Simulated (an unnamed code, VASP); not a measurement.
# ZnS: VASP beside the unnamed code, part 2 of 2

Aim: how closely do two programs agree when they are given the same cell, functional and k mesh? The cell is taken from a series of runs on this material, whose earlier steps may have relaxed, scaled, displaced or heated it; both programs get it as it stands.

VASP 6.6.1 and the unnamed code.

So far: Set-up; VASP: relaxation of cell and atoms, PBEsol; the unnamed code: relaxation of cell and atoms, PBEsol; Comparison.

### 5. VASP: zone-centre phonons, PBEsol

Level of this step: PBEsol; plane waves and PAW (Zn, S) (VASP).

Second derivatives magnify differences that forces hide, and they need a tight electronic threshold.

Input file INCAR:

```
SYSTEM = ZnS
PREC = Accurate
ENCUT = 500
EDIFF = 1E-08
NELM = 120
ISMEAR = 0
SIGMA = 0.01
LREAL = .FALSE.
ALGO = Normal
GGA = PS
NBANDS = 15
LORBIT = 11
LWAVE = .FALSE.
LCHARG = .FALSE.
ISIF = 2
IBRION = 8
LASPH = .TRUE.
GGA_COMPAT = .FALSE.
EFERMI = MIDGAP
KPAR = 2
```

Input file POSCAR:

```
ZnS
1.0
    0.0000000000      2.6775674618      2.6775674618
    2.6775674618      0.0000000000      2.6775674618
    2.6775674618      2.6775674618      0.0000000000
Zn S
1 1
Direct
    0.2500000000      0.2500000000      0.2500000000
    0.0000000000      0.0000000000      0.0000000000
```

Input file KPOINTS:

```
Automatic mesh
0
Gamma
8 8 8
0 0 0
```

The projector-augmented-wave data sets are Zn and S (PBE family, release 64).

Launch:

```bash
$ mpirun -np 2 vasp_std
```

Numbers of over 12 decimals in the logs are rounded to 6 here.

Output:

```text
[banner, memory and clock lines left out]
running    2 mpi-ranks, on    1 nodes
[...]
[... a notice as in an earlier step ...]

 LDA part: xc-table for (Slater+PW92), standard interpolation
 POSCAR, INCAR and KPOINTS ok, starting setup
[...]
entering main loop
       N       E                     dE             d eps       ncg     rms          rms(c)
DAV:   1     0.805173140621E+02    0.80517E+02   -0.84161E+03   870   0.137E+03
DAV:   2    -0.299899889273E+01   -0.83516E+02   -0.78089E+02  1017   0.259E+02
DAV:   3    -0.794514386833E+01   -0.49461E+01   -0.49259E+01  1066   0.613E+01
DAV:   4    -0.799609106676E+01   -0.50947E-01   -0.50930E-01  1073   0.664E+00
[...]
DAV:  13    -0.758835173679E+01   -0.60065E-08   -0.23627E-07   989   0.366E-03    0.103E-03
DAV:  14    -0.758835171274E+01    0.24045E-07   -0.22595E-08  1037   0.341E-03    0.833E-04
DAV:  15    -0.758835170844E+01    0.43015E-08   -0.16244E-08   855   0.174E-03
   1 F= -.75883517E+01 E0= -.75883517E+01  d E =0.000000E+00
[...]
RMM:  10    -0.209209397420E+00    0.13130E-07   -0.11395E-08  5651   0.154E-05    0.223E-06
RMM:  11    -0.209209411735E+00   -0.14314E-07   -0.26725E-10  5118   0.571E-06    0.799E-07
RMM:  12    -0.209209415566E+00   -0.38315E-08   -0.73141E-10  3963   0.209E-06    0.242E-07
 first order change of Fermi-energy   0.31155E+00
 force on displaced ion       1 direction 1 :  -6.226  -0.000  -0.000
 Linear response progress:
  Degree of freedom:   2/  2
       N       E                     dE             d eps       ncg     rms          rms(c)
RMM:   1    -0.106196037631E+00   -0.10620E+00    0.52500E-02  7040   0.226E+00
RMM:   2    -0.103979353029E+00    0.22167E-02   -0.47134E-03  4624   0.650E-01    0.166E-01
RMM:   3    -0.104387127991E+00   -0.40777E-03   -0.30739E-04  4933   0.138E-01    0.832E-02
RMM:   4    -0.104804463660E+00   -0.41734E-03   -0.53302E-05  5016   0.491E-02    0.161E-02
[...]
RMM:  10    -0.104818292291E+00   -0.20824E-06   -0.91935E-09  5210   0.348E-05    0.810E-06
RMM:  11    -0.104818323462E+00   -0.31171E-07   -0.16915E-09  5250   0.145E-05    0.670E-06
RMM:  12    -0.104818315263E+00    0.81992E-08   -0.54238E-09  4491   0.413E-06    0.655E-07
 first order change of Fermi-energy  -0.31120E+00
 force on displaced ion       2 direction 1 :  -6.193  -0.000  -0.000
 Linear response finished
```

OUTCAR, selected parts (step 5):

```text
  Total        0.0592784      0.0592784      0.0592784     -0.0000000      0.0000000     -0.0000000
  in kB        2.4737514      2.4737514      2.4737514     -0.0000000      0.0000000     -0.0000000
  external PRESSURE =       2.4737514 kB  Pullay stress =       0.0000000 kB

 POSITION                                       TOTAL-FORCE (eV/Angst)
 -----------------------------------------------------------------------------------
      1.33878      1.33878      1.33878         0.000000     -0.000000     -0.000000
      0.00000      0.00000      0.00000        -0.000000      0.000000      0.000000
 -----------------------------------------------------------------------------------
    total drift:                               -0.000001     -0.000001     -0.000001

[... 1 part as in an earlier step ...]

[... 1 further part left out ...]
```

### 6. The unnamed code: zone-centre phonons, PBEsol

The same cell, functional and mesh now go to the unnamed code, which takes its cutoff from its data sets.

The cell is taken from a series of runs on this material, whose earlier steps may have relaxed, scaled, displaced or heated it; both programs get it as it stands.

Input file input.yaml:

```yaml
crystal:
  lattice:
    - [0.0, 2.6775674618, 2.6775674618]
    - [2.6775674618, 0.0, 2.6775674618]
    - [2.6775674618, 2.6775674618, 0.0]
  atoms:
    - { symbol: Zn, position: [0.25, 0.25, 0.25] }
    - { symbol: S, position: [0.0, 0.0, 0.0] }
kpoints:
  mp_grid: { grid: [8, 8, 8] }
hamiltonian:
  xc: pbesol
  pseudopotentials: { kind: nc, accuracy: standard }
scf:
  occupations: { method: fixed }
output:
  eigenvalues: true
phonons:
  method: dfpt
```

Launch:

```bash
$ dft run input.yaml --threads 4 --pin off --max-ram 7168MiB --backend cpu --events-out ev --progress --plain --runs-dir out
```

Output:

```text
zone centre: on kpoints.mp_grid the ground state, and the responses unless they are solved on pairs of k-points, stand on 59 of the mesh's 512 k-points, reduced under 8 symmetry operations, with k and −k counted as one. Each operation leaves every solved displacement unchanged or reverses it
[...]
Crystal: 2 atoms, lattice volume = 38.393 Å³
[...]
k mesh reduced under 8 symmetry operations, with k and −k counted as one. Each operation leaves every solved displacement unchanged or reverses it
  ASR residual: 4.672e-4 → 0.000e0 eV/Å²; symmetrization residual: 6.849e-6 eV/Å²
  ASR residual per site (eV/Å²): 4.67e-4 5.55e-6
  Γ frequencies (cm⁻¹): 0.00 0.00 0.00 279.16 279.16 279.16
  non-analytic LO–TO correction: not included (Born effective charges unavailable; polar crystals: no LO–TO splitting at Γ)
[key lines of the parts left out:]
SCF converged after 8 iterations
Free energy (F): -5986.334544 eV
Fermi energy:    7.607581 eV
```

Elapsed: 7.6 s, on 4 threads of Intel Xeon Platinum 8488C (Sapphire Rapids), shared host; peak memory 0.8 GiB.

### 7. Comparison

What differs besides the data sets and the points named for the pairs above, as far as they apply: the data sets hold 26 valence electrons in the unnamed code (on norm-conserving files, of PseudoDojo where its log says so) and 18 in VASP. Total energies have different zeros and are not compared.

Compared:

| quantity | unnamed code | VASP | difference |
| --- | --- | --- | --- |
| optical mode 1 to 3 (cm⁻¹) | 279.2 | 280.0 | -0.30 % |

Modes are paired by rising frequency, not by their patterns, so a pair may set unlike modes beside each other; they are those without the splitting of longitudinal modes.

### 8. What came out

```json
{
  "difference in volume (relaxation of cell and atoms, PBEsol)": "-0.31 %",
  "r.m.s. difference of the optical zone-centre modes, each program's sorted by frequency (zone-centre phonons, PBEsol)": "0.85 cm⁻¹"
}
```

**Reading.** The difference in volume is -0.31 % (relaxation of cell and atoms, PBEsol), within the 1.2 % picked in this series as the mark of a large difference, as far as the stopping tolerances let one tell. The data sets hold unlike numbers of valence electrons (26 in the unnamed code and 18 in VASP), so part of the differences may come from the potentials. 1 further pair of this series is not shown here. Such differences can come from data sets, numerical settings and the points named under the comparisons, not from the functional's error against experiment.

[Lines on the potential files, build, host, timing and source positions are cut from VASP's logs without a mark.]

[Logs are printed without paths, hosts, clocks, repeated set-up lines and the standing remarks that a program may print on its own settings, such as how far it seeks lower states.]

[Hosts, paths, dates, database ids (printed as entryN), source tags and the programs' standing remarks are cut or masked in the printed files.]

[VASP runs that did not converge can be left out without a line of their own.]
